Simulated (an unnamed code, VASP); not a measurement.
**Cross-check of Ir (Iridium) between VASP and the unnamed code**

One calculation is typed for both programs; each brings its own data sets and cutoff. How far apart do they land? The cell is taken from a series of VASP runs on this material, whose earlier steps may have relaxed, scaled or displaced it; both programs get it as it stands.

Method: plane waves, with VASP 6.6.1 beside it; relaxation of cell and atoms at LDA and relaxation of cell and atoms at PBEsol, spin-orbit coupling, in the unnamed code.

**1. Starting point**

It takes space group Fm-3m (No. 225, cubic). Conventional cell: a = 3.818 Å, b = 3.818 Å, c = 3.818 Å, α = 90.00°, β = 90.00°, γ = 90.00°. Nearest to Ir lie 12 Ir at 2.70 Å.

Coordinates:

```
Ir
1.0
     0.00000    1.90917    1.90917
     1.90917    0.00000    1.90917
     1.90917    1.90917    0.00000
Ir
1
Direct
  0.00000 0.00000 0.00000
```

**2. VASP: relaxation of cell and atoms, LDA**

The relaxed volume is the usual yardstick between codes: its relative difference is about their pressure difference at one cell divided by the bulk modulus.

Lines of VASP's logs that name or quote its potential files are left out.

Contents of INCAR:

```
SYSTEM = Ir
PREC = Accurate
ENCUT = 450
EDIFF = 1E-06
NELM = 100
ISMEAR = 1
SIGMA = 0.15
LREAL = .FALSE.
ALGO = Normal
GGA = CA
NBANDS = 10
LORBIT = 11
LWAVE = .FALSE.
LCHARG = .FALSE.
KPAR = 4
IBRION = 2
NSW = 50
ISIF = 3
EDIFFG = -0.006
```

Contents of POSCAR:

```
Ir
1.0
    0.0000000000      1.9091749985      1.9091749985
    1.9091749985      0.0000000000      1.9091749985
    1.9091749985      1.9091749985      0.0000000000
Ir
1
Direct
    0.0000000000      0.0000000000      0.0000000000
```

Contents of KPOINTS:

```
Automatic mesh
0
Gamma
20 20 20
0 0 0
```

Potentials, in the order of the species: Ir (LDA family, release 64).

On the command line:

```bash
mpirun -np 4 vasp_std
```

Numbers of over 12 decimals in the logs are rounded to 6 here.

What it wrote:

```text
[banner, memory and clock lines left out]
running    4 mpi-ranks, on    1 nodes
 distrk:  each k-point on    1 cores,    4 groups
 distr:  one band on    1 cores,    1 groups

 POSCAR found type information on POSCAR Ir
 POSCAR found :  1 types and       1 ions
 LDA part: xc-table for (Slater(with rela. corr.)+CA(PZ))
 , standard interpolation
 POSCAR, INCAR and KPOINTS ok, starting setup
 FFT: planning ... GRIDC
 FFT: planning ... GRID_SOFT
 FFT: planning ... GRID
 WAVECAR not read
 entering main loop
       N       E                     dE             d eps       ncg     rms          rms(c)
DAV:   1     0.431215364138E+02    0.43122E+02   -0.40265E+03  5200   0.731E+02
DAV:   2    -0.101208872209E+02   -0.53242E+02   -0.50352E+02  5268   0.188E+02
DAV:   3    -0.109364741965E+02   -0.81559E+00   -0.81399E+00  6126   0.285E+01
DAV:   4    -0.109434374591E+02   -0.69633E-02   -0.69621E-02  5852   0.240E+00
DAV:   5    -0.109435717510E+02   -0.13429E-03   -0.13429E-03  5918   0.313E-01    0.164E+01
DAV:   6    -0.104304968394E+02    0.51307E+00   -0.89947E-01  5756   0.116E+01    0.649E+00
DAV:   7    -0.103371412563E+02    0.93356E-01   -0.25835E-01  6288   0.565E+00    0.149E+00
DAV:   8    -0.103342168991E+02    0.29244E-02   -0.17970E-03  5466   0.432E-01    0.114E+00
DAV:   9    -0.103296324023E+02    0.45845E-02   -0.22435E-03  5688   0.701E-01    0.458E-02
DAV:  10    -0.103296183637E+02    0.14039E-04   -0.13526E-05  7410   0.389E-02    0.919E-03
DAV:  11    -0.103296190825E+02   -0.71889E-06   -0.13727E-06  5340   0.860E-03
   1 F= -.10329619E+02 E0= -.10330158E+02  d E =-.103296E+02
 curvature:   0.00 expect dE= 0.000E+00 dE for cont linesearch  0.000E+00
 trial: gam= 0.00000 g(F)=  0.806E-64 g(S)=  0.269E-05 ort = 0.000E+00 (trialstep = 0.100E+01)
 search vector abs. value=  0.269E-05
 reached required accuracy - stopping structural energy minimisation
```

From OUTCAR (step 2):

```text
ion  position               nearest neighbor table
   1  0.000  0.000  0.000-

  LATTYP: Found a face centered cubic cell.
 ALAT       =     3.8183499970

 Subroutine GETGRP returns: Found 48 space group operations
 (whereof 48 operations were pure point group operations)

The static configuration has the point symmetry O_h .

 Found    256 irreducible k-points:

   k-points           NKPTS =    256   k-points in BZ     NKDIM =    256   number of bands    NBANDS=     10

   dimension x,y,z NGX =    20 NGY =   20 NGZ =   20
   dimension x,y,z NGXF=    40 NGYF=   40 NGZF=   40

   ENCUT  =  450.0 eV  33.07 Ry    5.75 a.u.   4.67  4.67  4.67*2*pi/ulx,y,z

   NELECT =       9.0000    total number of electrons

 k-points in reciprocal lattice and weights: Automatic mesh
   0.00000000  0.00000000  0.00000000       0.000
   0.05000000  0.00000000  0.00000000       0.001
   0.10000000  0.00000000  0.00000000       0.001
   0.15000000  0.00000000  0.00000000       0.001
   0.20000000  0.00000000  0.00000000       0.001
   0.25000000  0.00000000  0.00000000       0.001
   0.30000000  0.00000000  0.00000000       0.001
   0.35000000  0.00000000  0.00000000       0.001
   0.40000000  0.00000000  0.00000000       0.001
[...]
-0.30000000  0.50000000  0.20000000       0.002
  -0.25000000  0.50000000  0.25000000       0.001

 average (electrostatic) potential at core
       1 -48.5983

 E-fermi :  10.5432

 k-point     1 :       0.0000    0.0000    0.0000
  band No.  band energies     occupation
    ...
      2       6.5817      2.00000
      3       6.5817      2.00000
      4       6.5817      2.00000
      5       9.3789      2.00000
      6       9.3789      2.00000
      7      24.9122      0.00000
      8      30.5484      0.00000
      9      30.5484      0.00000
     10      30.5484      0.00000

 k-point     2 :       0.0500    0.0000    0.0000
  band No.  band energies     occupation
    ...
      2       6.5201      2.00000
      3       6.6319      2.00000
      4       6.6319      2.00000
      5       9.3454      2.00000
      6       9.3454      2.00000
      7      25.1119      0.00000
      8      29.9339      0.00000
      9      30.7377      0.00000
     10      30.7377      0.00000

 k-point     3 :       0.1000    0.0000    0.0000
  band No.  band energies     occupation
    ...
      2       6.3573      2.00000
      3       6.7677      2.00000
      4       6.7677      2.00000
      5       9.2667      2.00000
      6       9.2667      2.00000
      7      25.6709      0.00000
      8      28.6671      0.00000
      9      31.2916      0.00000
     10      31.2916      0.00000

  Total        0.0043133      0.0043133      0.0043133     -0.0000000     -0.0000000      0.0000000
  in kB        0.4965426      0.4965426      0.4965426     -0.0000000     -0.0000000      0.0000000
  external PRESSURE =       0.4965426 kB  Pullay stress =       0.0000000 kB

  energy-cutoff  :      450.00
  volume of cell :       13.92
      direct lattice vectors                 reciprocal lattice vectors
     0.000000000  1.909174998  1.909174998    -0.261893226  0.261893226  0.261893226
     1.909174998  0.000000000  1.909174998     0.261893226 -0.261893226  0.261893226
     1.909174998  1.909174998  0.000000000     0.261893226  0.261893226 -0.261893226

 POSITION                                       TOTAL-FORCE (eV/Angst)
 -----------------------------------------------------------------------------------
      0.00000      0.00000      0.00000         0.000000      0.000000      0.000000
 -----------------------------------------------------------------------------------
    total drift:                               -0.000000     -0.000000     -0.000000

  FREE ENERGIE OF THE ION-ELECTRON SYSTEM (eV)
  ---------------------------------------------------
  free  energy   TOTEN  =       -10.3296190825 eV

  energy  without entropy=      -10.3312343784  energy(sigma->0) =      -10.33015751

 reached required accuracy - stopping structural energy minimisation

 total charge
# of ion       s       p       d       tot
------------------------------------------
    1        0.687   0.759   7.024   8.469

[... 3 further parts left out ...]
```

CONTCAR:

```
Ir
   1.00000000000000
     0.0000000000000000    1.9091749984999999    1.9091749984999999
     1.9091749984999999    0.0000000000000000    1.9091749984999999
     1.9091749984999999    1.9091749984999999    0.0000000000000000
  Ir
     1
Direct
     0.0000000000000000    0.0000000000000000    0.0000000000000000
```

This run has no spin polarisation. Its electron count is odd, so without a moment it is a metal by construction.

**3. The unnamed code: relaxation of cell and atoms, LDA**

The unnamed code runs on its default PAW (the set named soft_2) files.

The same cell, functional (in two slightly different forms), mesh and smearing now go to the unnamed code, which takes its cutoff from its data sets.

Contents of input.yaml:

```yaml
crystal:
  lattice:
    - [0.0, 1.9091749985, 1.9091749985]
    - [1.9091749985, 0.0, 1.9091749985]
    - [1.9091749985, 1.9091749985, 0.0]
  atoms:
    - { symbol: Ir, position: [0.0, 0.0, 0.0] }
hamiltonian:
  xc: lda
  pseudopotentials: { kind: paw }
kpoints:
  mp_grid: { grid: [20, 20, 20] }
scf:
  occupations: { method: methfessel_paxton, width: 0.15 }
relax:
  f_tol: 0.01
  max_steps: 60
  cell: { stress_tol: 0.05 }
output:
  forces: true
  stress: true
```

On the command line:

```bash
dft run input.yaml --threads 4 --pin off --max-ram 9216MiB --backend cpu --events-out ev --progress --plain --runs-dir out
```

What it wrote:

```text
Engine: dft, aarch64-unknown-linux-gnu
Pseudopotentials: kind: paw
Pseudopotential: Ir, paw, valence charge 17, recommended cutoff 420 eV (normal), Ir.paw
Functional definition: SPW92
  exchange = slater_x
  correlation = pw_c
Crystal: 1 atoms, lattice volume = 13.918 Å³
Basis set: ecut = 420 eV, 283 PW (Γ)
Bands: 13, of which v1, the nominal top of the filled ones, is band 9 counted from 1 (8 counted from 0)
Symmetry: 48 space group operations
Space group: Fm-3m (ITA 225), of the structure as read, at distance tolerance 2.4e-5 Å
k-points: 256 of 8000
Non-local potential: Ir, projectors of the file, l = 0: 3, l = 1: 2, l = 2: 2, l = 3: 1
PAW form: soft (Blöchl's): semilocal exchange-correlation on the pseudo side does not see the compensation charge
PAW frozen core: Ir, regenerated for the run's functional, and the local potential with it (the file was generated under x = pbe(κ = 0.804, μ = 0.219515), c = pbe(β = 0.066725))
PAW one-centre angular grid: Ir, 590 points (default); XC on 64 Gauss nodes
Initial density: superposition of atomic densities (neutral atoms: chi_scale 0, normalization atom), corrected by the library's trained network
Initial wavefunctions: pseudopotential atomic-orbital guess
Functional: x = slater, c = lda
SCF iter   1: F=—  HF=-11663.397661 eV  |F-HF|=—  |Δ(HF+E_count)|=         —  Δρ=5.98e-3  dr2=8.23e-4  ethr=1.77e-3  ⟨swp⟩=5.0  Hψ=16207  notcnv=0
preconditioner: auto → none  [metal: Δε(μ)=0.019 eV  Ē_g=14.430 eV  σ=0.150 eV  W_gap=0.10  n_scr=0 (ndim 8)  ℏωp=29.9 eV  f_vac=0.000  D(μ)=0.50/eV (n_scr^D=0)]
SCF iter   2: F=—  HF=-11663.397774 eV  |F-HF|=—  |Δ(HF+E_count)|=   1.14e-4  S|Δr|=    0.00e0  Δρ=3.00e-3  dr2=1.97e-4  ethr=4.84e-6  ⟨swp⟩=2.0  Hψ=6193  notcnv=0
SCF iter   3: F=—  HF=-11663.397860 eV  |F-HF|=—  |Δ(HF+E_count)|=   8.61e-5  S|Δr|=    0.00e0  Δρ=1.79e-4  dr2=1.50e-6  ethr=1.16e-6  ⟨swp⟩=1.0  Hψ=3247  notcnv=0
SCF iter   4: F=—  HF=-11663.397855 eV  |F-HF|=—  |Δ(HF+E_count)|=   5.62e-6  S|Δr|=    0.00e0  Δρ=6.52e-5  dr2=1.66e-7  ethr=5.88e-10  ⟨swp⟩=4.4  Hψ=11102  notcnv=0
SCF iter   5: F=-11663.397855 eV  HF=-11663.397855 eV  |F-HF|=2.24e-8  |Δ(HF+E_count)|=   4.17e-8  S|Δr|=    0.00e0  Δρ=1.52e-5  dr2=2.97e-8  ethr=5.88e-10  ⟨swp⟩=4.0  Hψ=9733  notcnv=0
SCF 1 converged in 5 iterations: F = -11663.397855 eV  dr2 = 2.97e-8
  greatest PAW one-centre occupation: 1.000 electrons in one spin orbital (limit 2), on the Ir atom at site 0 (counted from 0), in its partial waves of l = 0
relax step   1: F+E_penalty+E_count = -11663.39785455 eV  Δ(F+E_penalty+E_count) = +0.000e0 eV  max|allowed force component| = 0.000e0 eV/Å  Δτ_max = 0.0000 Å  P = -2.463 GPa  Ω = 13.918 Å³  (5 SCF iters, dr2 threshold 1.00e-7 eV, accepted)
[...]
relax step   2: F+E_penalty+E_count = -11663.39647300 eV  Δ(F+E_penalty+E_count) = +1.382e-3 eV  max|allowed force component| = 0.000e0 eV/Å  Δτ_max = 0.0000 Å  P = +4.551 GPa  Ω = 13.682 Å³  energy of the carried Pulay correction = +6.587e-5 eV  (4 SCF iters, dr2 threshold 1.00e-7 eV, rejected (line search))
[...]
relax step   3: F+E_penalty+E_count = -11663.39853873 eV  Δ(F+E_penalty+E_count) = -6.842e-4 eV  max|allowed force component| = 0.000e0 eV/Å  Δτ_max = 0.0000 Å  P = -0.054 GPa  Ω = 13.834 Å³  energy of the carried Pulay correction = +2.326e-5 eV  (5 SCF iters, accepted)
[...]
relax step   4: F+E_penalty+E_count = -11663.39853956 eV  Δ(F+E_penalty+E_count) = -8.346e-7 eV  max|allowed force component| = 0.000e0 eV/Å  Δτ_max = 0.0000 Å  P = +0.001 GPa  Ω = 13.832 Å³  energy of the carried Pulay correction = +2.378e-5 eV  (2 SCF iters, dr2 threshold 7.35e-9 eV, accepted)
[...]
relax step   5: F+E_penalty+E_count = -11663.39851295 eV  Δ(F+E_penalty+E_count) = +2.661e-5 eV  max|allowed force component| = 0.000e0 eV/Å  Δτ_max = 0.0000 Å  P = +0.005 GPa  Ω = 13.832 Å³  stress off target by 4.64e-3 GPa  SCF on the basis re-selected at this cell (its energy is not comparable with the rows above)  (4 SCF iters)
basis re-selected at this cell: Δ(F+E_penalty+E_count) = +2.661e-5 eV, ΔP = +0.004 GPa vs the last step (what re-selecting the basis moved, of the pressure what is left beyond the Pulay correction that the steps carried, after the strain that the cell walked since its last selection, with what the two solves' SCF thresholds leave and, on support functions, any second-order correction that the steps lacked; it is no measure of the basis error at this ecutwfc). This SCF's stress stands 4.64e-3 GPa from its target on what of the cell is left free (relax.cell.stress_tol is 5.00e-2 GPa) and its largest allowed force component is 0.00e0 eV/Å (relax.f_tol is 1.00e-2 eV/Å): [rest of the remark cut]
SCF converged after 4 iterations
Stability not checked: this state was not tested for a lower state beside it, because cold or Methfessel-Paxton smearing, or corrected tetrahedra, fill the levels in a way that the test cannot read (fill_not_monotonic; see scf.lower_state_search)
Free energy (F): -11663.398513 eV
Harris-Foulkes:  -11663.398513 eV  (|F-HF|=0.00e0)
Internal energy: -11663.400067 eV  (E = F + TS)
E sigma→0 (E₀):  -11663.398901 eV
Entropy (-TS):   0.001554 eV (1.554 meV/atom)
Fermi energy:    26.147117 eV
--- Per-component energies (eV) ---
  E_band       = -78.010096
  E_kinetic    = 624.689501
  E_local      = -1045.157036  (includes V_loc(G=0)·N_el)
  E_nonlocal   = 79.769716
  E_hartree    = 400.836570
  E_xc         = -267.036299
  E_vxc        = -300.685395  (∫ρ·V_xc dr)
  E_paw        = -8953.328413  (= ΣΔE_a)
  E_vpaw       = -238.300076  (= ΣTr[D̂ρ^β])
  E_aug_tail   = 0.000040  (compensation charges beyond the density's cutoff)
  E_ewald      = -2503.585750
  E_core_change = 0.411602  (= ΣΔE_core)
  E_smearing   = 0.001554  (= −TS)
  E_closure    = 0.000000  (closes the sum)
  Σ components = -11663.398513   (vs F -11663.398513, Δ=0.00e0)
--- Forces (eV/Å), atoms counted from 1 ---
  atom   1  Ir    -0.00000000    -0.00000000    -0.00000000
  max |Σ_I F_I| component: 9.04e-32 eV/Å
--- Stress (GPa, compression-positive) ---
        0.004644      -0.000000      -0.000000
       -0.000000       0.004644      -0.000000
       -0.000000      -0.000000       0.004644
  P = ⅓ Tr σ = 0.0046 GPa (0.046 kbar)
--- Relaxed structure (4 steps of the walk, 3 accepted, 1 SCFs on fresh bases) ---
  F+E_penalty+E_count = -11663.39851295 eV   max|allowed force component| = 0.000e0 eV/Å   (the final SCF, on the basis selected at the relaxed cell)
  cell:  # Å, volume = 13.8322 Å³
    - [0, 1.905257, 1.905257]
    - [1.905257, 0, 1.905257]
    - [1.905257, 1.905257, 0]
  atoms:
    - { symbol: Ir, position: [0.0, 0.0, 0.0] }
```

Elapsed: 2.3 s, on 4 threads of Arm Neoverse V2, shared host; peak memory 0.33 GiB; 7.7 s of CPU time.

**4. Comparison**

Known differences besides the potentials themselves: the two LDA forms differ slightly; both relaxations stop at a tolerance, which leaves soft axes loose, and VASP keeps its plane-wave basis; the data sets hold 17 valence electrons in the unnamed code (default PAW (the set named soft_2) files) and 9 in VASP; the cutoff is 420 eV in the unnamed code and 450 eV in VASP; VASP's log shows a relativistic correction to its local exchange, the unnamed code's none; the unnamed code adds a Pulay correction to the stress that steers its cell, VASP none. Total energies have different zeros and are not compared.

The two programs side by side:

```csv
quantity,unnamed code,VASP,difference
volume (Å³),13.83,13.92,-0.61 %
"edge a after relaxation, in the typed setting (Å)",2.694,2.700,-0.21 %
```

The walks stopped with 0.00 GPa left in the unnamed code and 0.05 GPa in VASP; each walk ends within a tolerance, so the volume difference is uncertain by about these residues over the bulk modulus, most in soft cells.

(Continued in part 2 of 2.)

[Lines on the potential files, build, host, timing and source positions are cut from VASP's logs without a mark.]

[Logs are printed without paths, hosts, clocks, repeated set-up lines and the standing remarks that a program may print on its own settings, such as how far it seeks lower states.]

[Hosts, paths, dates, database ids (printed as entryN), source tags and the programs' standing remarks are cut or masked in the printed files.]
